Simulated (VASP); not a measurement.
# Na2Au (rat) (P1) in VASP: single point with PBEsol

Aim: the single point of Na2Au (rat) with PBEsol.

Everything below comes from runs of VASP 6.6.1. Logs are shortened: lines on timing, memory, paths and dates and some standing lists are left out, and cuts for length are marked.

## (1) The cell of the first run

The typed cell holds 6 atoms: a = 5.933 Å, b = 5.969 Å, c = 5.851 Å, α = 102.00°, β = 102.33°, γ = 124.95°.

## (2) Single point, PBEsol

INCAR reads:

```
SYSTEM = Na2Au
ALGO = Normal
EDIFF = 1E-6
ENCUT = 500
GGA = PS
GGA_COMPAT = .False.
ISIF = 2
ISMEAR = 0
LASPH = .True.
LCHARG = .True.
LELF = .True.
LREAL = .False.
LVHAR = .True.
LWAVE = .False.
NBANDS = 34
NELM = 120
PREC = Accurate
SIGMA = 0.1
```

KPOINTS reads:

```
k-points
0
Gamma
  4 4 4
  0 0 0
```

POSCAR reads:

```
Na2Au
1.0
   -3.7142079212      3.7107008386      2.7638436042
    3.7117017047     -3.7908073164      2.7357797137
    3.7256549879      3.6775849918     -2.6133473176
Na Au
4 2
Direct
    0.6545874001      0.1720321601      0.8259063368
    0.1516404319      0.3453190565      0.4969146010
    0.3388626092      0.8530502909      0.1697979127
    0.8350765976      0.6609937675      0.4997983245
    0.2452481297      0.2514500102      0.0019733824
    0.7558323347      0.7395900125     -0.0072697406
```

Potentials or basis: VASP PAW PBE potentials, release 64 (Na_pv, Au).

Started as:

```console
$ cat potpaw_PBE.64/Na_pv/POTCAR potpaw_PBE.64/Au/POTCAR > POTCAR
$ mpirun -np 1 vasp_std > vasp.out
```

OUTCAR:

```text
SYSTEM = Na2Au
   EDIFF = 1E-6
   ENCUT = 500
   GGA = PS
   ISIF = 2
   ISMEAR = 0
   LASPH = .True.
   LREAL = .False.
   NELM = 120
   PREC = Accurate

 ion  position               nearest neighbor table
   1  0.655  0.172  0.826-   6 2.97   5 3.06   5 3.15
   2  0.152  0.345  0.497-   5 3.06   5 3.11   6 3.14   6 3.19
   3  0.339  0.853  0.170-   6 3.00   5 3.03   5 3.19
   4  0.835  0.661  0.500-   6 3.00   6 3.08   5 3.10   5 3.13
   5  0.245  0.251  0.002-   6 2.73   6 2.77   3 3.03   1 3.06   2 3.06   4 3.10   2 3.11   4 3.13
                             1 3.15   3 3.19
   6  0.756  0.740  0.993-   5 2.73   5 2.77   1 2.97   3 3.00   4 3.00   4 3.08   2 3.14   2 3.19

  LATTYP: Found a triclinic cell.
 ALAT       =     5.9274174463
 B/A-ratio  =     1.7571982691
 C/A-ratio  =     1.0009842389
 COS(alpha) =     0.0013513323
 COS(beta)  =     0.2131952457
 COS(gamma) =     0.8858844248

  Lattice vectors:

 A1 = (   3.7231487714,   3.5974785140,   2.8862760003)
 A2 = (   7.4488037593,   7.2750635058,   0.2729286827)
 A3 = (  -3.7142079212,   3.7107008386,   2.7638436042)

Analysis of symmetry for initial positions (statically):
=====================================================================
 Subroutine PRICEL returns:
 Original cell was already a primitive cell.

 Routine SETGRP: Setting up the symmetry group for a
 triclinic supercell.

 Subroutine GETGRP returns: Found  1 space group operations
 (whereof  1 operations were pure point group operations)
 out of a pool of  2 trial point group operations.

The static configuration has the point symmetry C_1 .

Analysis of symmetry for dynamics (positions and initial velocities):
=====================================================================
 Subroutine PRICEL returns:
 Original cell was already a primitive cell.

 Routine SETGRP: Setting up the symmetry group for a
 triclinic supercell.

 Subroutine GETGRP returns: Found  1 space group operations
 (whereof  1 operations were pure point group operations)
 out of a pool of  2 trial point group operations.

The dynamic configuration has the point symmetry C_1 .

 Subroutine INISYM returns: Found  1 space group operations
 (whereof  1 operations are pure point group operations),
 and found     1 'primitive' translations

----------------------------------------------------------------------------------------

                                     Primitive cell

  volume of cell :     151.1498

  direct lattice vectors                    reciprocal lattice vectors
    -3.714207921  3.710700839  2.763843604    -0.001021280  0.131608123  0.183747149
     3.711701705 -3.790807316  2.735779714     0.131403576 -0.003907465  0.181833601
     3.725654988  3.677584992 -2.613347318     0.136479593  0.135096588  0.002029986

  length of vectors
     5.933251441  5.969207677  5.851044408     0.226019370  0.224378311  0.192046578

  position of ions in fractional coordinates (direct lattice)
     0.654587400  0.172032160  0.825906337
     0.151640432  0.345319057  0.496914601
     0.338862609  0.853050291  0.169797913
     0.835076598  0.660993768  0.499798324
     0.245248130  0.251450010  0.001973382
     0.755832335  0.739590013  0.992730259

  ion indices of the primitive-cell ions
   primitive index   ion index
                 1           1
                 2           2
                 3           3
                 4           4
                 5           5
                 6           6

----------------------------------------------------------------------------------------

 KPOINTS: k-points

Automatic generation of k-mesh.
 Grid dimensions read from file:
 generate k-points for:    4    4    4

 Generating k-lattice:

  Cartesian coordinates                     Fractional coordinates (reciprocal lattice)
    -0.000255320  0.032902031  0.045936787     0.250000000 -0.000000000  0.000000000
     0.032850894 -0.000976866  0.045458400     0.000000000  0.250000000 -0.000000000
     0.034119898  0.033774147  0.000507497     0.000000000 -0.000000000  0.250000000

  Length of vectors
     0.056504842  0.056094578  0.048011644

  Shift w.r.t. Gamma in fractional coordinates (k-lattice)
     0.000000000  0.000000000  0.000000000

 Subroutine IBZKPT returns following result:
 ===========================================

 Found     36 irreducible k-points:

 Following reciprocal coordinates:
            Coordinates               Weight
  0.000000  0.000000  0.000000      1.000000
  0.250000  0.000000  0.000000      2.000000
  0.500000  0.000000  0.000000      1.000000
  0.000000  0.250000 -0.000000      2.000000
  0.250000  0.250000 -0.000000      2.000000
  0.500000  0.250000  0.000000      2.000000
[... 16 lines left out ...]
 -0.000000 -0.250000  0.250000      2.000000
  0.250000 -0.250000  0.250000      2.000000
 [... further k-points ...]
   k-points           NKPTS =     36   k-points in BZ     NKDIM =     36   number of bands    NBANDS=     34
   number of dos      NEDOS =    301   number of ions     NIONS =      6
   total plane-waves  NPLWV = 110592
   dimension x,y,z NGX =    48 NGY =   48 NGZ =   48
   dimension x,y,z NGXF=    96 NGYF=   96 NGZF=   96
   ions per type =               4   2
   NGX,Y,Z   is equivalent  to a cutoff of  13.45, 13.37, 13.64 a.u.
   NGXF,Y,Z  is equivalent  to a cutoff of  26.90, 26.74, 27.28 a.u.
 SYSTEM =  Na2Au
   PREC   = accura    normal or accurate (medium, high low for compatibility)
   ISTART =      0    job   : 0-new  1-cont  2-samecut
   ICHARG =      2    charge: 1-file 2-atom 10-const
   ISPIN  =      1    spin polarized calculation?
   LNONCOLLINEAR =      F non collinear calculations
   LSORBIT =      F    spin-orbit coupling
   LASPH  =      T    aspherical Exc in radial PAW
   ENCUT  =  500.0 eV  36.75 Ry    6.06 a.u.  10.82 10.88 10.67*2*pi/ulx,y,z
   NELM   =    120;   NELMIN=  2; NELMDL= -5     # of ELM steps
   EDIFF  = 0.1E-05   stopping-criterion for ELM
   LREAL  =      F    real-space projection
   EDIFFG = 0.1E-04   stopping-criterion for IOM
   NSW    =      0    number of steps for IOM
   IBRION =     -1    ionic relax: 0-MD 1-quasi-New 2-CG
   NFREE  =      0    steps in history (QN), initial steepest desc. (CG)
   ISIF   =      2    stress and relaxation
   ISYM   =      2    0-nonsym 1-usesym 2-fastsym
   POTIM  = 0.5000    time-step for ionic-motion
   TEBEG  =    0.0;   TEEND  =   0.0 temperature during run
   PSTRESS=    0.0 pullay stress
   NELECT =      50.0000    total number of electrons
   NUPDOWN=      -1.0000    fix difference up-down
   EMIN   =  10.00;   EMAX   =-10.00  energy-range for DOS
   EFERMI =   0.00;   METHOD = LEGACY
   ISMEAR =     0;   SIGMA  =   0.10  broadening in eV -4-tet -1-fermi 0-gaus
   EFERMI_NEDOS =   21; number of points for ismear=-14 and -15
   IALGO  =     38    algorithm
   IMIX   =      4    mixing-type and parameters
     AMIX     =   0.40;   BMIX     =  1.00
     AMIX_MAG =   1.60;   BMIX_MAG =  1.00
  volume/ion in A,a.u.               =      25.19       170.00
  Fermi-wavevector in a.u.,A,eV,Ry     =   1.132215  2.139577 17.441463  1.281911
  Thomas-Fermi vector in A             =   2.268916
   LORBIT       =      0    0 simple, 1 ext, 2 COOP (PROOUT), +10 PAW based schemes
   GGA     = PS    functional components
   LHFCALC =     F    Hartree Fock is set to
   AEXX    =    0.0000 exact exchange contribution
   IVDW    =     0    specifies the selected vdW correction
   LEPSILON=     F    determine dielectric tensor
   LRPA    =     F    only Hartree local field effects (RPA)
 non-spin polarized calculation
 Gauss-broadening in eV      SIGMA  =   0.10
  energy-cutoff  :      500.00
  volume of cell :      151.15
 maximum number of plane-waves:      3860
 NGX is ok and might be reduce to    48
   NGX = 21   NGY = 21   NGZ = 21

 number of electron      50.0000005 magnetization

 Free energy of the ion-electron system (eV)
  ---------------------------------------------------
  ext. energy  EPLUGINS =         0.00000000
  ---------------------------------------------------
  free energy    TOTEN  =       -14.80886818 eV

  energy without entropy =      -14.80046415  energy(sigma->0) =      -14.80466616

 E-fermi :   2.6354     XC(G=0):  -8.4686

 val. band max:        2.4677998255   @ k =   0.0000   0.2500  -0.0000
 cond. band min:       2.6376488280   @ k =   0.5000   0.0000   0.2500
 fundamental gap:      0.1698490026
 Fermi energy:         2.6353722967

 k-point     1 :       0.0000    0.0000    0.0000
  band No.  band energies     occupation
      1     -21.7559      2.00000
      2     -21.7408      2.00000
      3     -21.7382      2.00000
      4     -21.7281      2.00000
      5     -21.7115      2.00000
      6     -21.7023      2.00000
[... 26 lines left out ...]
     33       7.7444      0.00000
     34       7.8072      0.00000

 k-point     2 :       0.2500    0.0000    0.0000
  band No.  band energies     occupation
      1     -21.7586      2.00000
      2     -21.7437      2.00000
      3     -21.7353      2.00000
      4     -21.7256      2.00000
      5     -21.7098      2.00000
      6     -21.7027      2.00000
[... 26 lines left out ...]
     33       7.8504      0.00000
     34       8.9519      0.00000

 k-point     3 :       0.5000    0.0000    0.0000
  band No.  band energies     occupation
      1     -21.7612      2.00000
      2     -21.7438      2.00000
      3     -21.7297      2.00000
      4     -21.7264      2.00000
      5     -21.7110      2.00000
      6     -21.7034      2.00000
[... 26 lines left out ...]
     33       9.2471      0.00000
     34       9.3457      0.00000

 k-point     4 :       0.0000    0.2500   -0.0000
  band No.  band energies     occupation
      1     -21.7585      2.00000
      2     -21.7435      2.00000
      3     -21.7361      2.00000
      4     -21.7251      2.00000
      5     -21.7097      2.00000
      6     -21.7027      2.00000
[... 26 lines left out ...]
     33       7.8379      0.00000
     34       9.0163      0.00000

 k-point     5 :       0.2500    0.2500   -0.0000
  band No.  band energies     occupation
      1     -21.7614      2.00000
      2     -21.7439      2.00000
      3     -21.7290      2.00000
      4     -21.7266      2.00000
      5     -21.7113      2.00000
      6     -21.7035      2.00000
[... 621 lines left out ...]
 k-point    22 :      -0.2500    0.5000    0.2500
  band No.  band energies     occupation
      1     -21.7592      2.00000
      2     -21.7395      2.00000
      3     -21.7342      2.00000
      4     -21.7235      2.00000
      5     -21.7167      2.00000
      6     -21.7000      2.00000
[... 26 lines left out ...]
     33       9.3952      0.00000
     34       9.6673      0.00000

 k-point    23 :      -0.0000   -0.2500    0.2500
  band No.  band energies     occupation
      1     -21.7552      2.00000
      2     -21.7452      2.00000
      3     -21.7379      2.00000
      4     -21.7260      2.00000
      5     -21.7090      2.00000
      6     -21.7025      2.00000
[... 26 lines left out ...]
     33       7.7013      0.00000
     34       9.0778      0.00000

 k-point    24 :       0.2500   -0.2500    0.2500
  band No.  band energies     occupation
      1     -21.7552      2.00000
      2     -21.7435      2.00000
      3     -21.7338      2.00000
      4     -21.7265      2.00000
      5     -21.7148      2.00000
      6     -21.6993      2.00000
[... 26 lines left out ...]
     33       8.5929      0.00000
     34       8.8710      0.00000

 [... further k-points ...]
[... 5 lines left out ...]
  --------------------------------------------------------------------------------------
  -------------------------------------------------------------------------------------
  Total       -0.3109044     -0.2786067     -2.1121798      0.0491140     -0.1140417     -0.1556260
  in kB       -3.2955652     -2.9532119    -22.3889635      0.5206051     -1.2088340     -1.6496249
  external PRESSURE =      -9.5459135 kB  Pullay stress =       0.0000000 kB

 VOLUME and BASIS-vectors are now :
 -----------------------------------------------------------------------------
  energy-cutoff  :      500.00
  volume of cell :      151.15
      direct lattice vectors                 reciprocal lattice vectors
    -3.714207921  3.710700839  2.763843604    -0.001021280  0.131608123  0.183747149
     3.711701705 -3.790807316  2.735779714     0.131403576 -0.003907465  0.181833601
     3.725654988  3.677584992 -2.613347318     0.136479593  0.135096588  0.002029986

 POSITION                                       TOTAL-FORCE (eV/Angst)
 -----------------------------------------------------------------------------------
      1.28430      4.81418      0.12144        -0.029350      0.206131      0.014178
      2.56983      1.08110      0.06522        -0.170488      0.198914     -0.004713
      2.54027     -1.35189      2.82658        -0.211134      0.035282     -0.077539
      1.21384      2.43107      2.81021         0.135491     -0.195897      0.046612
      0.02976     -0.03590      1.36058        -0.062393     -0.051944      0.147736
      3.63639      3.65187      1.51801         0.337873     -0.192487     -0.126274
 -----------------------------------------------------------------------------------
    total drift:                                0.000665     -0.000547     -0.000053

  FREE ENERGIE OF THE ION-ELECTRON SYSTEM (eV)
  ---------------------------------------------------
  free  energy   TOTEN  =       -14.8088681808 eV

  energy  without entropy=      -14.8004641468  energy(sigma->0) =      -14.80466616
```

It took 4.1 min on 1 thread of Intel Xeon 8259CL, shared host; peak memory 0.38 GiB.

What came out:

- Free energy: -14.8089 eV
- Pressure: -1.0 GPa
- Largest force: 0.409 eV/Å
- Band gap on the k mesh: zero (band 25 reaches 3.64 eV, above the bottom of band 26 at 1.81 eV)

Forces in eV/Å, atoms in the order of the input:
```
Na  -0.029  0.206  0.014
Na  -0.170  0.199 -0.005
Na  -0.211  0.035 -0.078
Na   0.135 -0.196  0.047
Au  -0.062 -0.052  0.148
Au   0.338 -0.192 -0.126
```

Caveat: the PAW data sets were made with another functional, which shifts forces and pressure a little; spin-orbit coupling is left out, which moves the levels of the heavy elements.
